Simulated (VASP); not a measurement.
# BeAl3 (I4/mmm) in VASP: reference runs, part 2 of 2

VASP 6.6.1. Earlier steps stand in the parts before.

## Step 3: Single point, PBE (atoms moved at random, drawn with an rms of 0.05 Å)

Input file INCAR:

```
PREC = Accurate
ENCUT = 520
EDIFF = 1E-7
ISMEAR = -1
SIGMA = 0.05
LREAL = F
LASPH = T
NELM = 60
ALGO = Normal
ISIF = 2
LWAVE = F
LCHARG = F
GGA = PE
NBANDS = 14
```

Input file KPOINTS:

```
Automatic mesh
0
Gamma
  10 10 10
```

Input file POSCAR:

```
BeAl3
1.0
   -1.9421910000      1.9421910000      3.8518930000
    1.9421910000     -1.9421910000      3.8518930000
    1.9421910000      1.9421910000     -3.8518930000
Al Be
3 1
Direct
    0.4901980000      0.4971220000     -0.0160620000
    0.2478230000      0.7521100000      0.4897040000
    0.7506810000      0.2633190000      0.5002710000
    0.0050460000      0.0009260000     -0.0024850000
```

Potentials or basis: VASP PAW PBE potentials, release 64 (Al, Be).

Started as:

```sh
$ cat potpaw_PBE.64/Al/POTCAR potpaw_PBE.64/Be/POTCAR > POTCAR
$ mpirun -np 1 vasp_std > vasp.out
```

OUTCAR:

```text
PREC = Accurate
   ENCUT = 520
   EDIFF = 1E-7
   ISMEAR = -1
   LREAL = F
   LASPH = T
   NELM = 60
   ISIF = 2
   GGA = PE

 ion  position               nearest neighbor table
   1  0.490  0.497  0.984-   3 2.69   4 2.71   2 2.71   4 2.72   2 2.72   3 2.72   3 2.73   2 2.74
                             2 2.77   4 2.78   4 2.78   3 2.79
   2  0.248  0.752  0.490-   4 2.71   1 2.71   3 2.72   1 2.72   3 2.72   4 2.74   4 2.74   1 2.74
                             4 2.75   1 2.77   3 2.77   3 2.78
   3  0.751  0.263  0.500-   1 2.69   4 2.69   2 2.72   1 2.72   2 2.72   4 2.73   1 2.73   4 2.75
                             4 2.77   2 2.77   2 2.78   1 2.79
   4  0.005  0.001  0.998-   3 2.69   2 2.71   1 2.71   1 2.72   3 2.73   2 2.74   2 2.74   3 2.75
                             2 2.75   3 2.77   1 2.78   1 2.78

  LATTYP: Found a body centered tetragonal cell.
 ALAT       =     3.8843820000
 C/A-ratio  =     1.9832719851

  Lattice vectors:

 A1 = (  -1.9421910000,   1.9421910000,   3.8518930000)
 A2 = (   1.9421910000,  -1.9421910000,   3.8518930000)
 A3 = (   1.9421910000,   1.9421910000,  -3.8518930000)

Analysis of symmetry for initial positions (statically):
=====================================================================
 Subroutine PRICEL returns:
 Original cell was already a primitive cell.

 Routine SETGRP: Setting up the symmetry group for a
 body centered tetragonal supercell.

 Subroutine GETGRP returns: Found  1 space group operations
 (whereof  1 operations were pure point group operations)
 out of a pool of 16 trial point group operations.

The static configuration has the point symmetry C_1 .

Analysis of symmetry for dynamics (positions and initial velocities):
=====================================================================
 Subroutine PRICEL returns:
 Original cell was already a primitive cell.

 Routine SETGRP: Setting up the symmetry group for a
 body centered tetragonal supercell.

 Subroutine GETGRP returns: Found  1 space group operations
 (whereof  1 operations were pure point group operations)
 out of a pool of 16 trial point group operations.
[... 139 lines left out ...]
 maximum number of plane-waves:      1578
   NGX = 17   NGY = 17   NGZ = 17

 number of electron      11.0000000 magnetization

 Free energy of the ion-electron system (eV)
  ---------------------------------------------------
  ext. energy  EPLUGINS =         0.00000000
  ---------------------------------------------------
  free energy    TOTEN  =       -14.37103096 eV

  energy without entropy =      -14.36168860  energy(sigma->0) =      -14.36635978

 E-fermi :   7.6864     XC(G=0): -10.2202

 val. band max:        7.6794603252   @ k =  -0.0000   0.5000   0.5000
 cond. band min:       7.6975474507   @ k =   0.4000  -0.3000  -0.2000
 fundamental gap:      0.0180871255
 Fermi energy:         7.6864383228

 k-point     1 :       0.0000    0.0000    0.0000
  band No.  band energies     occupation
      1      -3.4003      2.00000
      2       5.1326      2.00000
      3       7.1233      1.99997
      4       7.2248      1.99980
      5       7.2485      1.99969
      6       7.3965      1.99395
      7       7.4024      1.99320
      8       7.9978      0.00395
      9       8.8615      0.00000
     10      10.0182      0.00000
     11      10.5646      0.00000
     12      13.9060      0.00000
     13      13.9096      0.00000
     14      14.1754      0.00000
[... 377 lines left out ...]
      1      -3.1161      2.00000
      2       4.2820      2.00000
      3       5.5161      2.00000
      4       5.5661      2.00000
      5       7.3465      1.99777
      6       7.4395      1.98578
      7       8.4976      0.00000
      8       9.4987      0.00000
      9       9.7687      0.00000
     10      11.2630      0.00000
     11      11.7745      0.00000
     12      11.8600      0.00000
     13      14.1541      0.00000
     14      16.0518      0.00000

 [... further k-points ...]

------------------------ aborting loop because EDIFF is reached ----------------------------------------

  FORCE on cell =-STRESS in cart. coord.  units (eV):
  Direction    XX          YY          ZZ          XY          YZ          ZX
  --------------------------------------------------------------------------------------
  -------------------------------------------------------------------------------------
  Total        0.1170015      0.2167423      0.4834632      0.0029363      0.0220770     -0.0864777
  in kB        3.2254034      5.9749775     13.3277233      0.0809464      0.6086018     -2.3839477
  external PRESSURE =       7.5093681 kB  Pullay stress =       0.0000000 kB

 VOLUME and BASIS-vectors are now :
 -----------------------------------------------------------------------------
  energy-cutoff  :      520.00
  volume of cell :       58.12
      direct lattice vectors                 reciprocal lattice vectors
    -1.942191000  1.942191000  3.851893000     0.000000000  0.257441209  0.129806306
     1.942191000 -1.942191000  3.851893000     0.257441209  0.000000000  0.129806306
     1.942191000  1.942191000 -3.851893000     0.257441209  0.257441209  0.000000000

 POSITION                                       TOTAL-FORCE (eV/Angst)
 -----------------------------------------------------------------------------------
      1.92444      1.89755      0.01303         0.086966      0.117170      0.263515
      1.93052     -0.02832      1.96535         0.127343      0.000363     -0.110055
      0.02507      1.91817      1.97883        -0.225674     -0.054744     -0.167225
      1.92936      1.94537     -3.81932         0.011365     -0.062790      0.013765
 -----------------------------------------------------------------------------------
    total drift:                               -0.000002      0.000005     -0.000000

  FREE ENERGIE OF THE ION-ELECTRON SYSTEM (eV)
  ---------------------------------------------------
  free  energy   TOTEN  =       -14.3710309571 eV

  energy  without entropy=      -14.3616885993  energy(sigma->0) =      -14.36635978
```

OSZICAR:

```text
N       E                     dE             d eps       ncg     rms          rms(c)
DAV:   1     0.552852769220E+01    0.55285E+01   -0.39804E+03 14112   0.604E+02
DAV:   2    -0.138014158185E+02   -0.19330E+02   -0.18138E+02 18324   0.895E+01
DAV:   3    -0.144691470747E+02   -0.66773E+00   -0.66355E+00 19110   0.141E+01
DAV:   4    -0.144756720483E+02   -0.65250E-02   -0.65242E-02 16398   0.180E+00
DAV:   5    -0.144758201549E+02   -0.14811E-03   -0.14811E-03 19034   0.276E-01    0.257E+00
DAV:   6    -0.144029309891E+02    0.72889E-01   -0.58566E-02 17280   0.967E-01    0.146E+00
DAV:   7    -0.143733539628E+02    0.29577E-01   -0.34093E-02 18096   0.796E-01    0.293E-01
DAV:   8    -0.143710713199E+02    0.22826E-02   -0.30394E-03 16998   0.267E-01    0.678E-02
DAV:   9    -0.143710303095E+02    0.41010E-04   -0.16048E-04 17910   0.700E-02    0.489E-02
DAV:  10    -0.143710305040E+02   -0.19451E-06   -0.61479E-06 17344   0.138E-02    0.270E-02
DAV:  11    -0.143710309651E+02   -0.46109E-06   -0.82521E-07 17728   0.441E-03    0.562E-03
DAV:  12    -0.143710309571E+02    0.79710E-08   -0.14061E-07 12326   0.186E-03
   1 F= -.14371031E+02 E0= -.14366360E+02  d E =-.934236E-02
```

stdout:

```text
POSCAR found type information on POSCAR AlBe
 POSCAR found :  2 types and       4 ions
 scaLAPACK will be used
 LDA part: xc-table for (Slater+PW92), standard interpolation
 POSCAR, INCAR and KPOINTS ok, starting setup
 FFT: planning ... GRIDC
 FFT: planning ... GRID_SOFT
 FFT: planning ... GRID
 WAVECAR not read
 entering main loop
```

Run time: 3.8 min. Hardware: 1 thread of Intel Xeon 6975P-C (Granite Rapids), shared host; peak memory 0.47 GiB.

What came out:

- Free energy: -14.3710 eV
- Pressure: 0.8 GPa
- Largest force: 0.301 eV/Å
- Band gap on the k mesh: none (metal or under the smearing width)

Forces in eV/Å, atoms in the order of the input:
```
Al   0.087  0.117  0.264
Al   0.127  0.000 -0.110
Al  -0.226 -0.055 -0.167
Be   0.011 -0.063  0.014
```

Stress tensor (GPa, compression positive):
```
 0.32  0.01 -0.24
 0.01  0.60  0.06
-0.24  0.06  1.33
```

## Step 4: Equation of state, PBE, 13.66 Å³/atom (volume scaled by 0.94)

Input file INCAR:

```
SYSTEM = BeAl3
PREC = Accurate
ENCUT = 520
EDIFF = 1E-7
ISMEAR = -1
SIGMA = 0.05
LREAL = .False.
LASPH = .True.
NELM = 60
ALGO = Normal
ISIF = 2
LWAVE = .False.
LCHARG = .False.
GGA = PE
NBANDS = 14
```

Input file KPOINTS:

```
regular mesh
0
Gamma
  10 10 10
  0 0 0
```

Input file POSCAR:

```
BeAl3
1.0
   -1.9025433241      1.9025433241      3.7732608751
    1.9025433241     -1.9025433241      3.7732608751
    1.9025433241      1.9025433241     -3.7732608751
Al Be
3 1
Direct
    0.5000000000      0.5000000000      0.0000000000
    0.2500000000      0.7500000000      0.5000000000
    0.7500000000      0.2500000000      0.5000000000
    0.0000000000      0.0000000000      0.0000000000
```

Started as:

```sh
$ cat potpaw_PBE.64/Al/POTCAR potpaw_PBE.64/Be/POTCAR > POTCAR
$ mpirun -np 1 vasp_std > vasp.out
```

It took 51 s on 1 thread of Intel Xeon 6975P-C (Granite Rapids), shared host; peak memory 0.23 GiB.

The run converged. Its results:

```
Free energy            : -14.3015 eV
Pressure               : 7.1 GPa
Band gap on the k mesh : none (metal or under the smearing width)
```

## Step 5: Equation of state, PBE, 13.95 Å³/atom (volume scaled by 0.96)

Input file INCAR:

```
SYSTEM = BeAl3
PREC     = Accurate       ! precision mode
ENCUT    = 520            ! plane-wave cutoff, eV
EDIFF    = 1E-7           ! SCF threshold, eV
ISMEAR   = -1             ! smearing method
SIGMA    = 0.05           ! smearing width, eV
LREAL    = .False.        ! projectors in reciprocal space
LASPH    = .True.         ! aspherical terms in the spheres
NELM     = 80             ! most SCF steps
ALGO     = Normal         ! electronic algorithm
ISIF     = 2              ! what is computed and relaxed
LWAVE    = .False.        ! write WAVECAR
LCHARG   = .False.        ! write CHGCAR
GGA      = PE             ! functional
NBANDS   = 14             ! bands
```

KPOINTS is that of step 4.

Input file POSCAR:

```
BeAl3
1.0
   -1.9159419579      1.9159419579      3.7998340103
    1.9159419579     -1.9159419579      3.7998340103
    1.9159419579      1.9159419579     -3.7998340103
Al Be
3 1
Direct
    0.5000000000      0.5000000000      0.0000000000
    0.2500000000      0.7500000000      0.5000000000
    0.7500000000      0.2500000000      0.5000000000
    0.0000000000      0.0000000000      0.0000000000
```

Started as:

```sh
$ cat potpaw_PBE.64/Al/POTCAR potpaw_PBE.64/Be/POTCAR > POTCAR
$ mpirun -np 1 vasp_std > vasp.out
```

Run time: 51 s. Hardware: 1 thread of Intel Xeon 6975P-C (Granite Rapids), shared host; peak memory 0.23 GiB.

Results (log left out):

```yaml
Free_energy: -14.3442 eV
Pressure: 4.7 GPa
Band_gap_on_the_k_mesh: none (metal or under the smearing width)
```

## Step 6: Equation of state, PBE, 14.24 Å³/atom (volume scaled by 0.98)

Input file INCAR:

```
PREC     = Accurate       # precision mode
ENCUT    = 520            # plane-wave cutoff, eV
EDIFF    = 1E-7           # SCF threshold, eV
ISMEAR   = -1             # smearing method
SIGMA    = 0.05           # smearing width, eV
LREAL    = False          # projectors in reciprocal space
LASPH    = True           # aspherical terms in the spheres
NELM     = 100            # most SCF steps
ALGO     = Normal         # electronic algorithm
ISIF     = 2              # what is computed and relaxed
LWAVE    = False          # write WAVECAR
LCHARG   = False          # write CHGCAR
GGA      = PE             # functional
NBANDS   = 14             # bands
```

Input file KPOINTS:

```
regular mesh
0
Gamma
  10 10 10
```

Input file POSCAR:

```
BeAl3
1.0
   -1.9291557683      1.9291557683      3.8260405902
    1.9291557683     -1.9291557683      3.8260405902
    1.9291557683      1.9291557683     -3.8260405902
Al Be
3 1
Direct
    0.5000000000      0.5000000000      0.0000000000
    0.2500000000      0.7500000000      0.5000000000
    0.7500000000      0.2500000000      0.5000000000
    0.0000000000      0.0000000000      0.0000000000
```

Potentials or basis: VASP PAW PBE potentials, release 64 (Al, Be).

Started as:

```sh
$ cat potpaw_PBE.64/Al/POTCAR potpaw_PBE.64/Be/POTCAR > POTCAR
$ mpirun -np 1 vasp_std > vasp.out
```

It took 48 s on 1 thread of Intel Xeon 6975P-C (Granite Rapids), shared host; peak memory 0.23 GiB.

The run converged. Its results:

```
Free energy            : -14.3706 eV
Pressure               : 2.6 GPa
Band gap on the k mesh : none (metal or under the smearing width)
```

## Step 7: Equation of state, PBE, 14.82 Å³/atom (volume scaled by 1.02)

Input file INCAR:

```
PREC = Accurate ; ENCUT = 520
EDIFF = 1E-7 ; ISMEAR = -1
SIGMA = 0.05 ; LREAL = F
LASPH = T ; NELM = 100
ALGO = Normal ; ISIF = 2
LWAVE = F ; LCHARG = F
GGA = PE ; NBANDS = 14
```

Input file KPOINTS:

```
Automatic mesh
0
Gamma
  10 10 10
```

Input file POSCAR:

```
BeAl3
1.0
   -1.9550535669      1.9550535669      3.8774029686
    1.9550535669     -1.9550535669      3.8774029686
    1.9550535669      1.9550535669     -3.8774029686
Al Be
3 1
Direct
    0.5000000000      0.5000000000      0.0000000000
    0.2500000000      0.7500000000      0.5000000000
    0.7500000000      0.2500000000      0.5000000000
    0.0000000000      0.0000000000      0.0000000000
```

Started as:

```sh
$ cat potpaw_PBE.64/Al/POTCAR potpaw_PBE.64/Be/POTCAR > POTCAR
$ mpirun -np 1 vasp_std > vasp.out
```

It took 34 s on 1 thread of Intel Xeon 6975P-C (Granite Rapids), shared host; peak memory 0.23 GiB.

Results (log left out):

| Quantity | Value |
| --- | --- |
| Free energy | -14.3806 eV |
| Pressure | -1.1 GPa |
| Band gap on the k mesh | none (metal or under the smearing width) |

## Step 8: Equation of state, PBE, 15.11 Å³/atom (volume scaled by 1.04)

Input file INCAR:

```
PREC = Accurate
ENCUT = 520
EDIFF = 1E-7
ISMEAR = -1
SIGMA = 0.05
LREAL = False
LASPH = True
NELM = 80
ALGO = Normal
ISIF = 2
LWAVE = False
LCHARG = False
GGA = PE
NBANDS = 14
```

Input file KPOINTS:

```
regular mesh
0
Gamma
  10 10 10
```

Input file POSCAR:

```
BeAl3
1.0
   -1.9677490757      1.9677490757      3.9025816155
    1.9677490757     -1.9677490757      3.9025816155
    1.9677490757      1.9677490757     -3.9025816155
Al Be
3 1
Direct
    0.5000000000      0.5000000000      0.0000000000
    0.2500000000      0.7500000000      0.5000000000
    0.7500000000      0.2500000000      0.5000000000
    0.0000000000      0.0000000000      0.0000000000
```

Started as:

```sh
$ cat potpaw_PBE.64/Al/POTCAR potpaw_PBE.64/Be/POTCAR > POTCAR
$ mpirun -np 1 vasp_std > vasp.out
```

Wall time 48 s (1 thread of Intel Xeon 6975P-C (Granite Rapids), shared host); peak memory 0.24 GiB.

It converged, with:

```yaml
Free_energy: -14.3669 eV
Pressure: -2.7 GPa
Band_gap_on_the_k_mesh: none (metal or under the smearing width)
```

## Step 9: Equation of state, PBE, 15.40 Å³/atom (volume scaled by 1.06)

Input file INCAR:

```
PREC     = Accurate       # precision mode
ENCUT    = 520            # plane-wave cutoff, eV
EDIFF    = 1E-7           # SCF threshold, eV
ISMEAR   = -1             # smearing method
SIGMA    = 0.05           # smearing width, eV
LREAL    = F              # projectors in reciprocal space
LASPH    = T              # aspherical terms in the spheres
NELM     = 60             # most SCF steps
ALGO     = Normal         # electronic algorithm
ISIF     = 2              # what is computed and relaxed
LWAVE    = F              # write WAVECAR
LCHARG   = F              # write CHGCAR
GGA      = PE             # functional
NBANDS   = 14             # bands
```

Input file KPOINTS:

```
Automatic mesh
0
Gamma
  10 10 10
```

Input file POSCAR:

```
BeAl3
1.0
   -1.9802828472      1.9802828472      3.9274394934
    1.9802828472     -1.9802828472      3.9274394934
    1.9802828472      1.9802828472     -3.9274394934
Al Be
3 1
Direct
    0.5000000000      0.5000000000      0.0000000000
    0.2500000000      0.7500000000      0.5000000000
    0.7500000000      0.2500000000      0.5000000000
    0.0000000000      0.0000000000      0.0000000000
```

Potentials or basis: VASP PAW PBE potentials, release 64 (Al, Be).

Started as:

```sh
$ cat potpaw_PBE.64/Al/POTCAR potpaw_PBE.64/Be/POTCAR > POTCAR
$ mpirun -np 1 vasp_std > vasp.out
```

Wall time 32 s (1 thread of Intel Xeon 6975P-C (Granite Rapids), shared host); peak memory 0.24 GiB.

Results (log left out):

| Property | Result |
| --- | --- |
| Free energy | -14.3424 eV |
| Pressure | -4.1 GPa |
| Band gap on the k mesh | none (metal or under the smearing width) |

## Step 10: Equation of state, PBE

Potentials or basis: VASP PAW PBE potentials, release 64 (Al, Be).

This step only gathers the single runs of the series.

What came out:

| Quantity | Value |
| --- | --- |
| Equilibrium volume | 14.64 Å³/atom |
| Bulk modulus at fixed shape and positions | 89 GPa |
| Pressure derivative of the bulk modulus | 4.1 |

Energy against volume, from the lowest point:
```csv
volume (Å³/atom),energy (meV/atom)
13.658,20.19
13.949,9.52
14.239,2.92
14.530,0.00
14.820,0.41
15.111,3.82
15.402,9.95
```

Caveat: the cell was scaled at fixed shape and fractional positions, which overstates the stiffness of a crystal with free parameters, most of all of layers and chains.

## Step 11: The runs side by side

```csv
task,cell,gap on the mesh (eV),pressure (GPa)
single point,as given,none,0.7
single point,"atoms moved at random, drawn with an rms of 0.05 Å",none,0.8
equation of state,as given,-,-
```

Alike in all rows: level PBE; potentials or basis VASP PAW PBE potentials, release 64 (Al, Be); no spin polarisation; k mesh 10 × 10 × 10; cutoff (eV) 520; smearing fermi-dirac 0.05 eV.

Caveats: the cell was scaled at fixed shape and fractional positions, which overstates the stiffness of a crystal with free parameters, most of all of layers and chains (some runs).

Total energies depend on the potentials used, so only differences within one code and one set of settings carry meaning.
